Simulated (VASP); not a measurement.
# NaWO3 (P4/mmm) in VASP: single point with PBEsol

Aim: the single point of NaWO3 with PBEsol.

Everything below comes from runs of VASP 6.6.1. Logs are shortened: lines on timing, memory, paths and dates and some standing lists are left out, and cuts for length are marked.

**1. The cell of the first run**

Symmetry: P4/mmm, No. 123, tetragonal system. The conventional cell has a = 3.850 Å, b = 3.850 Å, c = 3.792 Å, α = 90.00°, β = 90.00°, γ = 90.00°. Within 3.6 Å of Na (site symmetry 4/mmm) lie 12 O at 2.70 to 2.72 Å and 8 W at 3.32 Å. W (site symmetry 4/mmm) has 6 O at 1.90 to 1.93 Å within 2.5 Å. Within 2.5 Å of O (site symmetry 4/mmm) lie 2 W at 1.90 Å. Within 2.8 Å of O (site symmetry mmm) lie 2 W at 1.93 Å and 4 Na at 2.70 Å and 8 O at 2.70 to 2.72 Å.

**2. Single point, PBEsol (strain +0.000 along x and y, -0.015 along z)**

INCAR reads:

```
SYSTEM = NaWO3
ALGO = Normal
EDIFF = 1E-6
ENCUT = 1130
GGA = PS
GGA_COMPAT = .FALSE.
ISIF = 2
ISMEAR = 0
LASPH = .TRUE.
LCHARG = .TRUE.
LELF = .TRUE.
LREAL = .FALSE.
LVHAR = .TRUE.
LWAVE = .FALSE.
NBANDS = 28
NELM = 120
PREC = Accurate
SIGMA = 0.15
```

KPOINTS reads:

```
k-points
0
G
  12 12 12
  0 0 0
```

POSCAR reads:

```
NaWO3
1.0
    3.8500000000      0.0000000000      0.0000000000
    0.0000000000      3.8500000000      0.0000000000
    0.0000000000      0.0000000000      3.7922500000
Na W O
1 1 3
Direct
    0.0000000000      0.0000000000      0.0000000000
    0.5000000000      0.5000000000      0.5000000000
    0.5000000000      0.5000000000      0.0000000000
    0.0000000000      0.5000000000      0.5000000000
    0.5000000000      0.0000000000      0.5000000000
```

Potentials or basis: VASP PAW PBE potentials, release 64 (Na_sv, W_sv, O).

The run is started by

```sh
cat potpaw_PBE.64/Na_sv/POTCAR potpaw_PBE.64/W_sv/POTCAR potpaw_PBE.64/O/POTCAR > POTCAR
mpirun -np 1 vasp_std > vasp.out
```

OUTCAR:

```text
SYSTEM = NaWO3
   EDIFF = 1E-6
   ENCUT = 1130
   GGA = PS
   ISIF = 2
   ISMEAR = 0
   LASPH = .TRUE.
   LREAL = .FALSE.
   NELM = 120
   PREC = Accurate

 ion  position               nearest neighbor table
   1  0.000  0.000  0.000-
   2  0.500  0.500  0.500-   3 1.90   3 1.90   5 1.93   4 1.93   5 1.93   4 1.93
   3  0.500  0.500  0.000-   2 1.90   2 1.90
   4  0.000  0.500  0.500-   2 1.93   2 1.93
   5  0.500  0.000  0.500-   2 1.93   2 1.93

  LATTYP: Found a simple tetragonal cell.
 ALAT       =     3.8500000000
 C/A-ratio  =     0.9850000000

  Lattice vectors:

 A1 = (   3.8500000000,   0.0000000000,   0.0000000000)
 A2 = (   0.0000000000,   3.8500000000,   0.0000000000)
 A3 = (   0.0000000000,   0.0000000000,   3.7922500000)

Analysis of symmetry for initial positions (statically):
=====================================================================
 Subroutine PRICEL returns:
 Original cell was already a primitive cell.

 Routine SETGRP: Setting up the symmetry group for a
 simple tetragonal supercell.

 Subroutine GETGRP returns: Found 16 space group operations
 (whereof 16 operations were pure point group operations)
 out of a pool of 16 trial point group operations.

The static configuration has the point symmetry D_4h.

Analysis of symmetry for dynamics (positions and initial velocities):
=====================================================================
 Subroutine PRICEL returns:
 Original cell was already a primitive cell.

 Routine SETGRP: Setting up the symmetry group for a
 simple tetragonal supercell.

 Subroutine GETGRP returns: Found 16 space group operations
 (whereof 16 operations were pure point group operations)
 out of a pool of 16 trial point group operations.

The dynamic configuration has the point symmetry D_4h.

 Subroutine INISYM returns: Found 16 space group operations
 (whereof 16 operations are pure point group operations),
 and found     1 'primitive' translations

----------------------------------------------------------------------------------------

                                     Primitive cell

  volume of cell :      56.2106

  direct lattice vectors                    reciprocal lattice vectors
     3.850000000  0.000000000  0.000000000     0.259740260  0.000000000  0.000000000
     0.000000000  3.850000000  0.000000000     0.000000000  0.259740260  0.000000000
     0.000000000  0.000000000  3.792250000     0.000000000  0.000000000  0.263695695

  length of vectors
     3.850000000  3.850000000  3.792250000     0.259740260  0.259740260  0.263695695

  position of ions in fractional coordinates (direct lattice)
     0.000000000  0.000000000  0.000000000
     0.500000000  0.500000000  0.500000000
     0.500000000  0.500000000  0.000000000
     0.000000000  0.500000000  0.500000000
     0.500000000  0.000000000  0.500000000

  ion indices of the primitive-cell ions
   primitive index   ion index
                 1           1
                 2           2
                 3           3
                 4           4
                 5           5

----------------------------------------------------------------------------------------

 KPOINTS: k-points

Automatic generation of k-mesh.
 Grid dimensions read from file:
 generate k-points for:   12   12   12

 Generating k-lattice:

  Cartesian coordinates                     Fractional coordinates (reciprocal lattice)
     0.021645022  0.000000000  0.000000000     0.083333333  0.000000000  0.000000000
     0.000000000  0.021645022  0.000000000     0.000000000  0.083333333  0.000000000
     0.000000000  0.000000000  0.021974641     0.000000000  0.000000000  0.083333333

  Length of vectors
     0.021645022  0.021645022  0.021974641

  Shift w.r.t. Gamma in fractional coordinates (k-lattice)
     0.000000000  0.000000000  0.000000000

 Subroutine IBZKPT returns following result:
 ===========================================

 Found    196 irreducible k-points:

 Following reciprocal coordinates:
            Coordinates               Weight
  0.000000  0.000000  0.000000      1.000000
  0.083333  0.000000  0.000000      4.000000
  0.166667  0.000000  0.000000      4.000000
  0.250000  0.000000  0.000000      4.000000
  0.333333  0.000000  0.000000      4.000000
  0.416667  0.000000  0.000000      4.000000
[... 16 lines left out ...]
  0.333333  0.333333  0.000000      4.000000
  0.416667  0.333333  0.000000      8.000000
 [... further k-points ...]
   k-points           NKPTS =    196   k-points in BZ     NKDIM =    196   number of bands    NBANDS=     28
   number of dos      NEDOS =    301   number of ions     NIONS =      5
   total plane-waves  NPLWV =  74088
   dimension x,y,z NGX =    42 NGY =   42 NGZ =   42
   dimension x,y,z NGXF=    84 NGYF=   84 NGZF=   84
   ions per type =               1   1   3
   NGX,Y,Z   is equivalent  to a cutoff of  18.14, 18.14, 18.41 a.u.
   NGXF,Y,Z  is equivalent  to a cutoff of  36.27, 36.27, 36.82 a.u.
 SYSTEM =  NaWO3
   PREC   = accura    normal or accurate (medium, high low for compatibility)
   ISTART =      0    job   : 0-new  1-cont  2-samecut
   ICHARG =      2    charge: 1-file 2-atom 10-const
   ISPIN  =      1    spin polarized calculation?
   LNONCOLLINEAR =      F non collinear calculations
   LSORBIT =      F    spin-orbit coupling
   LASPH  =      T    aspherical Exc in radial PAW
   ENCUT  = 1130.0 eV  83.05 Ry    9.11 a.u.  10.55 10.55 10.39*2*pi/ulx,y,z
   NELM   =    120;   NELMIN=  2; NELMDL= -5     # of ELM steps
   EDIFF  = 0.1E-05   stopping-criterion for ELM
   LREAL  =      F    real-space projection
   EDIFFG = 0.1E-04   stopping-criterion for IOM
   NSW    =      0    number of steps for IOM
   IBRION =     -1    ionic relax: 0-MD 1-quasi-New 2-CG
   NFREE  =      0    steps in history (QN), initial steepest desc. (CG)
   ISIF   =      2    stress and relaxation
   ISYM   =      2    0-nonsym 1-usesym 2-fastsym
   POTIM  = 0.5000    time-step for ionic-motion
   TEBEG  =    0.0;   TEEND  =   0.0 temperature during run
   PSTRESS=    0.0 pullay stress
   NELECT =      41.0000    total number of electrons
   NUPDOWN=      -1.0000    fix difference up-down
   EMIN   =  10.00;   EMAX   =-10.00  energy-range for DOS
   EFERMI =   0.00;   METHOD = LEGACY
   ISMEAR =     0;   SIGMA  =   0.15  broadening in eV -4-tet -1-fermi 0-gaus
   EFERMI_NEDOS =   21; number of points for ismear=-14 and -15
   IALGO  =     38    algorithm
   IMIX   =      4    mixing-type and parameters
     AMIX     =   0.40;   BMIX     =  1.00
     AMIX_MAG =   1.60;   BMIX_MAG =  1.00
  volume/ion in A,a.u.               =      11.24        75.87
  Fermi-wavevector in a.u.,A,eV,Ry     =   1.473658  2.784809 29.547327  2.171667
  Thomas-Fermi vector in A             =   2.588524
   LORBIT       =      0    0 simple, 1 ext, 2 COOP (PROOUT), +10 PAW based schemes
   GGA     = PS    functional components
   LHFCALC =     F    Hartree Fock is set to
   AEXX    =    0.0000 exact exchange contribution
   IVDW    =     0    specifies the selected vdW correction
   LEPSILON=     F    determine dielectric tensor
   LRPA    =     F    only Hartree local field effects (RPA)
 non-spin polarized calculation
 Gauss-broadening in eV      SIGMA  =   0.15
  energy-cutoff  :     1130.00
  volume of cell :       56.21
 maximum number of plane-waves:      4889
   NGX = 21   NGY = 21   NGZ = 21

 number of electron      40.9999990 magnetization

 Free energy of the ion-electron system (eV)
  ---------------------------------------------------
  ext. energy  EPLUGINS =         0.00000000
  ---------------------------------------------------
  free energy    TOTEN  =       -41.58726967 eV

  energy without entropy =      -41.57893416  energy(sigma->0) =      -41.58310191

 E-fermi :   6.6434     XC(G=0): -11.1789

 val. band max:        6.6394950918   @ k =   0.5000   0.1667   0.1667
 cond. band min:       6.6576192303   @ k =   0.1667   0.1667   0.1667
 fundamental gap:      0.0181241385
 Fermi energy:         6.6433658887

 k-point     1 :       0.0000    0.0000    0.0000
  band No.  band energies     occupation
      1     -69.5087      2.00000
      2     -45.8805      2.00000
      3     -33.8699      2.00000
      4     -33.8284      2.00000
      5     -33.8284      2.00000
      6     -17.9689      2.00000
[... 20 lines left out ...]
     27      14.9801      0.00000
     28      15.0243      0.00000

 k-point     2 :       0.0833    0.0000    0.0000
  band No.  band energies     occupation
      1     -69.5087      2.00000
      2     -45.8805      2.00000
      3     -33.8697      2.00000
      4     -33.8338      2.00000
      5     -33.8281      2.00000
      6     -17.9719      2.00000
[... 20 lines left out ...]
     27      14.9332      0.00000
     28      15.1102      0.00000

 k-point     3 :       0.1667    0.0000    0.0000
  band No.  band energies     occupation
      1     -69.5086      2.00000
      2     -45.8804      2.00000
      3     -33.8690      2.00000
      4     -33.8486      2.00000
      5     -33.8275      2.00000
      6     -17.9806      2.00000
[... 20 lines left out ...]
     27      14.6914      0.00000
     28      15.4383      0.00000

 k-point     4 :       0.2500    0.0000    0.0000
  band No.  band energies     occupation
      1     -69.5085      2.00000
      2     -45.8803      2.00000
      3     -33.8686      2.00000
      4     -33.8681      2.00000
      5     -33.8266      2.00000
      6     -17.9923      2.00000
[... 20 lines left out ...]
     27      14.3049      0.00000
     28      15.9190      0.00000

 k-point     5 :       0.3333    0.0000    0.0000
  band No.  band energies     occupation
      1     -69.5083      2.00000
      2     -45.8802      2.00000
      3     -33.8886      2.00000
      4     -33.8672      2.00000
      5     -33.8257      2.00000
      6     -18.0038      2.00000
[... 20 lines left out ...]
     27      13.9230      0.00000
     28      16.4466      0.00000

 k-point     6 :       0.4167    0.0000    0.0000
  band No.  band energies     occupation
      1     -69.5082      2.00000
      2     -45.8801      2.00000
      3     -33.9031      2.00000
      4     -33.8665      2.00000
      5     -33.8250      2.00000
      6     -18.0121      2.00000
[... 463 lines left out ...]
      5     -33.8648      2.00000
      6     -18.0010      2.00000
[... 20 lines left out ...]
     27      14.8882      0.00000
     28      15.7923      0.00000

 k-point    22 :       0.5000    0.2500    0.0000
  band No.  band energies     occupation
      1     -69.5079      2.00000
      2     -45.8798      2.00000
      3     -33.9065      2.00000
      4     -33.8649      2.00000
      5     -33.8645      2.00000
      6     -18.0031      2.00000
[... 20 lines left out ...]
     27      15.0275      0.00000
     28      15.9317      0.00000

 k-point    23 :       0.3333    0.3333    0.0000
  band No.  band energies     occupation
      1     -69.5079      2.00000
      2     -45.8798      2.00000
      3     -33.8858      2.00000
      4     -33.8857      2.00000
      5     -33.8645      2.00000
      6     -17.9935      2.00000
[... 20 lines left out ...]
     27      15.0270      0.00000
     28      15.1468      0.00000

 k-point    24 :       0.4167    0.3333    0.0000
  band No.  band energies     occupation
      1     -69.5078      2.00000
      2     -45.8797      2.00000
      3     -33.9003      2.00000
      4     -33.8851      2.00000
      5     -33.8639      2.00000
      6     -17.9958      2.00000
[... 20 lines left out ...]
     27      15.1152      0.00000
     28      15.6284      0.00000

 [... further k-points ...]
[... 5 lines left out ...]
  --------------------------------------------------------------------------------------
  -------------------------------------------------------------------------------------
  Total        2.6048153      2.6048153      5.3532140      0.0000000     -0.0000000      0.0000000
  in kB       74.2453219     74.2453219    152.5832166      0.0000000     -0.0000000      0.0000000
  external PRESSURE =     100.3579535 kB  Pullay stress =       0.0000000 kB

 VOLUME and BASIS-vectors are now :
 -----------------------------------------------------------------------------
  energy-cutoff  :     1130.00
  volume of cell :       56.21
      direct lattice vectors                 reciprocal lattice vectors
     3.850000000  0.000000000  0.000000000     0.259740260  0.000000000  0.000000000
     0.000000000  3.850000000  0.000000000     0.000000000  0.259740260  0.000000000
     0.000000000  0.000000000  3.792250000     0.000000000  0.000000000  0.263695695

 POSITION                                       TOTAL-FORCE (eV/Angst)
 -----------------------------------------------------------------------------------
      0.00000      0.00000      0.00000         0.000000      0.000000      0.000000
      1.92500      1.92500      1.89613         0.000000      0.000000      0.000000
      1.92500      1.92500      0.00000         0.000000      0.000000      0.000000
      0.00000      1.92500      1.89613         0.000000      0.000000      0.000000
      1.92500      0.00000      1.89613         0.000000      0.000000      0.000000
 -----------------------------------------------------------------------------------
    total drift:                                0.000000     -0.000000      0.000000

  FREE ENERGIE OF THE ION-ELECTRON SYSTEM (eV)
  ---------------------------------------------------
  free  energy   TOTEN  =       -41.5872696656 eV

  energy  without entropy=      -41.5789341562  energy(sigma->0) =      -41.58310191
```

Wall time 8.4 min (1 thread of Intel Xeon 6975P-C (Granite Rapids), shared host); peak memory 0.91 GiB.

What came out:

* Free energy: -41.5873 eV
* Pressure: 10.0 GPa
* Band gap on the k mesh: zero (an odd number of electrons rules out a gap without spin polarisation)

Caveat: the cell differs from its parent crystal (strain +0.000 along x and y, -0.015 along z); the stress differs along the axes, from 7 to 15 GPa; the PAW data sets were made with another functional, which shifts forces and pressure a little; spin-orbit coupling is left out, which moves the levels of the heavy elements; an odd number of electrons without spin polarisation forces a metal; a magnetic or distorted state may lie lower.
